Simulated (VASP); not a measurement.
# SrCu2Sb2 (P4/nmm) in VASP: relaxation of shape and atoms at fixed volume with PBEsol

Aim: the relaxation of shape and atoms at fixed volume of SrCu2Sb2 with PBEsol.

All numbers are computed with VASP 6.6.1; they aren't measurements. Logs are shortened: lines on timing, memory, paths and dates and some standing lists are left out, and cuts for length are marked.

## (1) The cell of the first run

It takes space group P4/nmm (No. 129, tetragonal). Conventional cell: a = 4.564 Å, b = 4.564 Å, c = 10.754 Å, α = 90.00°, β = 90.00°, γ = 90.00°. Within 4.6 Å of Sr (site symmetry 4mm) lie 9 Cu at 3.42 to 4.26 Å and 9 Sb at 3.43 to 3.93 Å and 4 Sr at 4.56 Å. Cu (site symmetry 4mm) has 5 Sb at 2.56 to 2.69 Å and 4 Sr at 3.52 Å within 3.6 Å. Within 3.5 Å of Cu (site symmetry -4m2) lie 4 Sb at 2.67 Å and 4 Cu at 3.23 Å and 4 Sr at 3.42 Å. Sb (site symmetry 4mm) has 5 Cu at 2.56 to 2.67 Å and 4 Sr at 3.43 Å within 3.5 Å. Within 3.7 Å of Sb (site symmetry -4m2) lie 4 Cu at 2.69 Å and 4 Sb at 3.23 Å and 4 Sr at 3.63 Å.

## (2) Relaxation of shape and atoms at fixed volume, PBEsol (22.40 Å³/atom)

Contents of INCAR:

```
SYSTEM = SrCu2Sb2
PREC = Accurate
ENCUT = 600
EDIFF = 1E-7
ISMEAR = 0
SIGMA = 0.1
LREAL = .False.
LASPH = .True.
NELM = 120
ALGO = Normal
ISIF = 4
LWAVE = .False.
LCHARG = .False.
GGA = PS
IBRION = 2
NSW = 50
EDIFFG = -0.01
GGA_COMPAT = .False.
NELMIN = 4
```

Contents of KPOINTS:

```
Automatic mesh
0
Gamma
  8 8 4
  0 0 0
```

Contents of POSCAR:

```
SrCu2Sb2
1.0
    4.5642453421      0.0000000000      0.0000000000
    0.0000000000      4.5642453421      0.0000000000
    0.0000000000      0.0000000000     10.7543443192
Sr Cu Sb
2 4 4
Direct
    0.5000000000      0.0000000000      0.2370827391
    0.0000000000      0.5000000000      0.7629172609
    0.5000000000      0.0000000000      0.6329667962
    0.0000000000      0.0000000000      0.0000000000
    0.0000000000      0.5000000000      0.3670332038
    0.5000000000      0.5000000000      0.0000000000
    0.0000000000      0.5000000000      0.1285308111
    0.5000000000      0.5000000000      0.5000000000
    0.0000000000      0.0000000000      0.5000000000
    0.5000000000      0.0000000000      0.8714691889
```

Potentials or basis: VASP PAW PBE potentials, release 64 (Sr_sv, Cu, Sb).

Started as:

```bash
$ cat potpaw_PBE.64/Sr_sv/POTCAR potpaw_PBE.64/Cu/POTCAR potpaw_PBE.64/Sb/POTCAR > POTCAR
$ mpirun -np 1 vasp_std > vasp.out
```

OUTCAR:

```text
SYSTEM = SrCu2Sb2
   PREC = Accurate
   ENCUT = 600
   EDIFF = 1E-7
   ISMEAR = 0
   LREAL = .False.
   LASPH = .True.
   NELM = 120
   ISIF = 4
   GGA = PS
   IBRION = 2
   NSW = 50
   EDIFFG = -0.01
   NELMIN = 4

 ion  position               nearest neighbor table
   1  0.500  0.000  0.237-   4 3.42   6 3.42   6 3.42   4 3.42   7 3.43   7 3.43   7 3.43   7 3.43
                             5 3.52   5 3.52   5 3.52   5 3.52   8 3.63   9 3.63   9 3.63   8 3.63
   2  0.000  0.500  0.763-   4 3.42   6 3.42   4 3.42   6 3.42  10 3.43  10 3.43  10 3.43  10 3.43
                             3 3.52   3 3.52   3 3.52   3 3.52   8 3.63   9 3.63   8 3.63   9 3.63
   3  0.500  0.000  0.633-  10 2.56   9 2.69   8 2.69   8 2.69   9 2.69   2 3.52   2 3.52   2 3.52
                             2 3.52
   4  0.000  0.000  0.000-   7 2.67  10 2.67   7 2.67  10 2.67   2 3.42   1 3.42   1 3.42   2 3.42

   5  0.000  0.500  0.367-   7 2.56   8 2.69   9 2.69   9 2.69   8 2.69   1 3.52   1 3.52   1 3.52
                             1 3.52
   6  0.500  0.500  0.000-   7 2.67  10 2.67  10 2.67   7 2.67   1 3.42   1 3.42   2 3.42   2 3.42

   7  0.000  0.500  0.129-   5 2.56   4 2.67   6 2.67   4 2.67   6 2.67   1 3.43   1 3.43   1 3.43
                             1 3.43   2 3.93
   8  0.500  0.500  0.500-   3 2.69   5 2.69   3 2.69   5 2.69   9 3.23   9 3.23   9 3.23   9 3.23
                             2 3.63   1 3.63   2 3.63   1 3.63
   9  0.000  0.000  0.500-   3 2.69   5 2.69   5 2.69   3 2.69   8 3.23   8 3.23   8 3.23   8 3.23
                             1 3.63   2 3.63   2 3.63   1 3.63
  10  0.500  0.000  0.871-   3 2.56   4 2.67   6 2.67   6 2.67   4 2.67   2 3.43   2 3.43   2 3.43
                             2 3.43   1 3.93

  LATTYP: Found a simple tetragonal cell.
 ALAT       =     4.5642453421
 C/A-ratio  =     2.3562152148

  Lattice vectors:

 A1 = (   4.5642453421,   0.0000000000,   0.0000000000)
 A2 = (   0.0000000000,   4.5642453421,   0.0000000000)
 A3 = (   0.0000000000,   0.0000000000,  10.7543443192)

Analysis of symmetry for initial positions (statically):
=====================================================================
 Subroutine PRICEL returns:
 Original cell was already a primitive cell.

 Routine SETGRP: Setting up the symmetry group for a
 simple tetragonal supercell.

 Subroutine GETGRP returns: Found 16 space group operations
 (whereof  8 operations were pure point group operations)
 out of a pool of 16 trial point group operations.

The static configuration has the point symmetry D_2d.
 The point group associated with its full space group is D_4h.

Analysis of symmetry for dynamics (positions and initial velocities):
=====================================================================
 Subroutine PRICEL returns:
 Original cell was already a primitive cell.

 Routine SETGRP: Setting up the symmetry group for a
 simple tetragonal supercell.

 Subroutine GETGRP returns: Found 16 space group operations
 (whereof  8 operations were pure point group operations)
 out of a pool of 16 trial point group operations.

The dynamic configuration has the point symmetry D_2d.
 The point group associated with its full space group is D_4h.

 Subroutine INISYM returns: Found 16 space group operations
 (whereof  8 operations are pure point group operations),
 and found     1 'primitive' translations

----------------------------------------------------------------------------------------

                                     Primitive cell

  volume of cell :     224.0381

  direct lattice vectors                    reciprocal lattice vectors
     4.564245342  0.000000000  0.000000000     0.219094270  0.000000000  0.000000000
     0.000000000  4.564245342  0.000000000     0.000000000  0.219094270  0.000000000
     0.000000000  0.000000000 10.754344319     0.000000000  0.000000000  0.092985678

  length of vectors
     4.564245342  4.564245342 10.754344319     0.219094270  0.219094270  0.092985678

  position of ions in fractional coordinates (direct lattice)
     0.500000000  0.000000000  0.237082739
     0.000000000  0.500000000  0.762917261
     0.500000000  0.000000000  0.632966796
     0.000000000  0.000000000  0.000000000
     0.000000000  0.500000000  0.367033204
     0.500000000  0.500000000  0.000000000
     0.000000000  0.500000000  0.128530811
     0.500000000  0.500000000  0.500000000
     0.000000000  0.000000000  0.500000000
     0.500000000  0.000000000  0.871469189

  ion indices of the primitive-cell ions
   primitive index   ion index
                 1           1
                 2           2
                 3           3
                 4           4
                 5           5
                 6           6
                 7           7
                 8           8
                 9           9
                10          10

----------------------------------------------------------------------------------------

 KPOINTS: Automatic mesh

Automatic generation of k-mesh.
 Grid dimensions read from file:
 generate k-points for:    8    8    4

 Generating k-lattice:

  Cartesian coordinates                     Fractional coordinates (reciprocal lattice)
     0.027386784  0.000000000  0.000000000     0.125000000  0.000000000  0.000000000
     0.000000000  0.027386784  0.000000000     0.000000000  0.125000000  0.000000000
     0.000000000  0.000000000  0.023246420     0.000000000  0.000000000  0.250000000

  Length of vectors
     0.027386784  0.027386784  0.023246420

  Shift w.r.t. Gamma in fractional coordinates (k-lattice)
     0.000000000  0.000000000  0.000000000

 Subroutine IBZKPT returns following result:
 ===========================================

 Found     45 irreducible k-points:

 Following reciprocal coordinates:
            Coordinates               Weight
  0.000000  0.000000  0.000000      1.000000
  0.125000  0.000000  0.000000      4.000000
  0.250000  0.000000  0.000000      4.000000
  0.375000  0.000000  0.000000      4.000000
  0.500000  0.000000  0.000000      2.000000
  0.125000  0.125000  0.000000      4.000000
[... 16 lines left out ...]
  0.375000  0.125000  0.250000     16.000000
  0.500000  0.125000  0.250000      8.000000
 [... further k-points ...]
   k-points           NKPTS =     45   k-points in BZ     NKDIM =     45   number of bands    NBANDS=     50
   number of dos      NEDOS =    301   number of ions     NIONS =     10
   total plane-waves  NPLWV = 116640
   dimension x,y,z NGX =    36 NGY =   36 NGZ =   90
   dimension x,y,z NGXF=    72 NGYF=   72 NGZF=  180
   ions per type =               2   4   4
   NGX,Y,Z   is equivalent  to a cutoff of  13.11, 13.11, 13.91 a.u.
   NGXF,Y,Z  is equivalent  to a cutoff of  26.22, 26.22, 27.83 a.u.
 SYSTEM =  SrCu2Sb2
   PREC   = accura    normal or accurate (medium, high low for compatibility)
   ISTART =      0    job   : 0-new  1-cont  2-samecut
   ICHARG =      2    charge: 1-file 2-atom 10-const
   ISPIN  =      1    spin polarized calculation?
   LNONCOLLINEAR =      F non collinear calculations
   LSORBIT =      F    spin-orbit coupling
   LASPH  =      T    aspherical Exc in radial PAW
   ENCUT  =  600.0 eV  44.10 Ry    6.64 a.u.   9.12  9.12 21.48*2*pi/ulx,y,z
   NELM   =    120;   NELMIN=  4; NELMDL= -5     # of ELM steps
   EDIFF  = 0.1E-06   stopping-criterion for ELM
   LREAL  =      F    real-space projection
   EDIFFG = -.1E-01   stopping-criterion for IOM
   NSW    =     50    number of steps for IOM
   IBRION =      2    ionic relax: 0-MD 1-quasi-New 2-CG
   NFREE  =      1    steps in history (QN), initial steepest desc. (CG)
   ISIF   =      4    stress and relaxation
   ISYM   =      2    0-nonsym 1-usesym 2-fastsym
   POTIM  = 0.5000    time-step for ionic-motion
   TEBEG  =    0.0;   TEEND  =   0.0 temperature during run
   PSTRESS=    0.0 pullay stress
   NELECT =      84.0000    total number of electrons
   NUPDOWN=      -1.0000    fix difference up-down
   EMIN   =  10.00;   EMAX   =-10.00  energy-range for DOS
   EFERMI =   0.00;   METHOD = LEGACY
   ISMEAR =     0;   SIGMA  =   0.10  broadening in eV -4-tet -1-fermi 0-gaus
   EFERMI_NEDOS =   21; number of points for ismear=-14 and -15
   IALGO  =     38    algorithm
   IMIX   =      4    mixing-type and parameters
     AMIX     =   0.40;   BMIX     =  1.00
     AMIX_MAG =   1.60;   BMIX_MAG =  1.00
  volume/ion in A,a.u.               =      22.40       151.19
  Fermi-wavevector in a.u.,A,eV,Ry     =   1.180485  2.230794 18.960342  1.393546
  Thomas-Fermi vector in A             =   2.316777
   LORBIT       =      0    0 simple, 1 ext, 2 COOP (PROOUT), +10 PAW based schemes
   GGA     = PS    functional components
   LHFCALC =     F    Hartree Fock is set to
   AEXX    =    0.0000 exact exchange contribution
   IVDW    =     0    specifies the selected vdW correction
   LEPSILON=     F    determine dielectric tensor
   LRPA    =     F    only Hartree local field effects (RPA)
 conjugate gradient relaxation of ions
 non-spin polarized calculation
 Gauss-broadening in eV      SIGMA  =   0.10
  energy-cutoff  :      600.00
  volume of cell :      224.04
 maximum number of plane-waves:      7520
   NGX = 19   NGY = 19   NGZ = 43

--------------------------------------- Ionic step        1  -------------------------------------------

 number of electron      83.9999922 magnetization

 Free energy of the ion-electron system (eV)
  ---------------------------------------------------
  ext. energy  EPLUGINS =         0.00000000
  ---------------------------------------------------
  free energy    TOTEN  =       -43.69875317 eV

  energy without entropy =      -43.68129313  energy(sigma->0) =      -43.69002315

------------------------ aborting loop because EDIFF is reached ----------------------------------------

  FORCE on cell =-STRESS in cart. coord.  units (eV):
  Direction    XX          YY          ZZ          XY          YZ          ZX
  --------------------------------------------------------------------------------------
  -------------------------------------------------------------------------------------
  Total       -2.3797291     -2.3797291     -2.3237322      0.0000000     -0.0000000      0.0000000
  in kB      -17.0183011    -17.0183011    -16.6178468      0.0000000     -0.0000000      0.0000000
  external PRESSURE =     -16.8848163 kB  Pullay stress =       0.0000000 kB
[... 205 lines left out ...]
  energy  without entropy=      -43.6813615415  energy(sigma->0) =      -43.69008945

--------------------------------------- Ionic step        6  -------------------------------------------

 number of electron      83.9999924 magnetization

 Free energy of the ion-electron system (eV)
  ---------------------------------------------------
  ext. energy  EPLUGINS =         0.00000000
  ---------------------------------------------------
  free energy    TOTEN  =       -43.69883628 eV

  energy without entropy =      -43.68138201  energy(sigma->0) =      -43.69010914

 E-fermi :   6.4363     XC(G=0): -10.4083

 val. band max:        6.4302510231   @ k =   0.3750   0.0000   0.5000
 cond. band min:       6.4569427598   @ k =   0.2500   0.0000   0.0000
 fundamental gap:      0.0266917367
 Fermi energy:         6.4363477847

 k-point     1 :       0.0000    0.0000    0.0000
  band No.  band energies     occupation
      1     -29.0195      2.00000
      2     -29.0193      2.00000
      3     -11.1467      2.00000
      4     -11.1194      2.00000
      5     -11.0471      2.00000
      6     -11.0471      2.00000
[... 1261 lines left out ...]
     49       9.6730      0.00000
     50       9.6730      0.00000

 [... further k-points ...]

------------------------ aborting loop because EDIFF is reached ----------------------------------------

  FORCE on cell =-STRESS in cart. coord.  units (eV):
  Direction    XX          YY          ZZ          XY          YZ          ZX
  --------------------------------------------------------------------------------------
  -------------------------------------------------------------------------------------
  Total       -2.3351377     -2.3351377     -2.3620211      0.0000000      0.0000000      0.0000000
  in kB      -16.6994121    -16.6994121    -16.8916646      0.0000000      0.0000000      0.0000000
  external PRESSURE =     -16.7634963 kB  Pullay stress =       0.0000000 kB
[... 25 lines left out ...]
  FREE ENERGIE OF THE ION-ELECTRON SYSTEM (eV)
  ---------------------------------------------------
  free  energy   TOTEN  =       -43.6988362812 eV

  energy  without entropy=      -43.6813820064  energy(sigma->0) =      -43.69010914

 reached required accuracy - stopping structural energy minimisation
```

It took 51 min on 1 thread of Oxide Virtual Turin-like, shared host; peak memory 0.69 GiB.

Results:

```yaml
Free_energy: -43.6988 eV
Energy_gained_by_relaxing: 0.0 meV/atom
Ionic_steps: 6
Pressure_after_relaxing: -1.7 GPa
Largest_force_after_relaxing: 0.009 eV/Å
Band_gap_on_the_k_mesh: zero (bands 42 and 43 overlap by 1.01 eV)
```

Forces in eV/Å, atoms in the order of the input:
```
Sr   0.000  0.000 -0.009
Sr   0.000  0.000  0.009
Cu   0.000  0.000  0.002
Cu   0.000  0.000  0.000
Cu   0.000  0.000 -0.002
Cu   0.000  0.000  0.000
Sb   0.000  0.000  0.004
Sb   0.000  0.000  0.000
Sb   0.000  0.000  0.000
Sb   0.000  0.000 -0.004
```

Final structure:
```xyz
10
Lattice="4.5637 0.0000 0.0000 0.0000 4.5637 0.0000 0.0000 0.0000 10.7569" Properties=species:S:1:pos:R:3 pbc="T T T"
Sr    2.2819    4.5637    2.5483
Sr    4.5637    2.2819    8.2086
Cu    2.2819    4.5637    6.8077
Cu    0.0000    4.5637    0.0000
Cu    0.0000    2.2819    3.9492
Cu    2.2819    2.2819    0.0000
Sb    4.5637    2.2819    1.3812
Sb    2.2819    2.2819    5.3784
Sb    4.5637    0.0000    5.3784
Sb    2.2819    0.0000    9.3757
```

Caveat: the PAW data sets were made with another functional, which shifts forces and pressure a little; spin-orbit coupling is left out, which moves the levels of the heavy elements.

The gap in the log of VASP goes by the Fermi energy; the results here count the filled bands.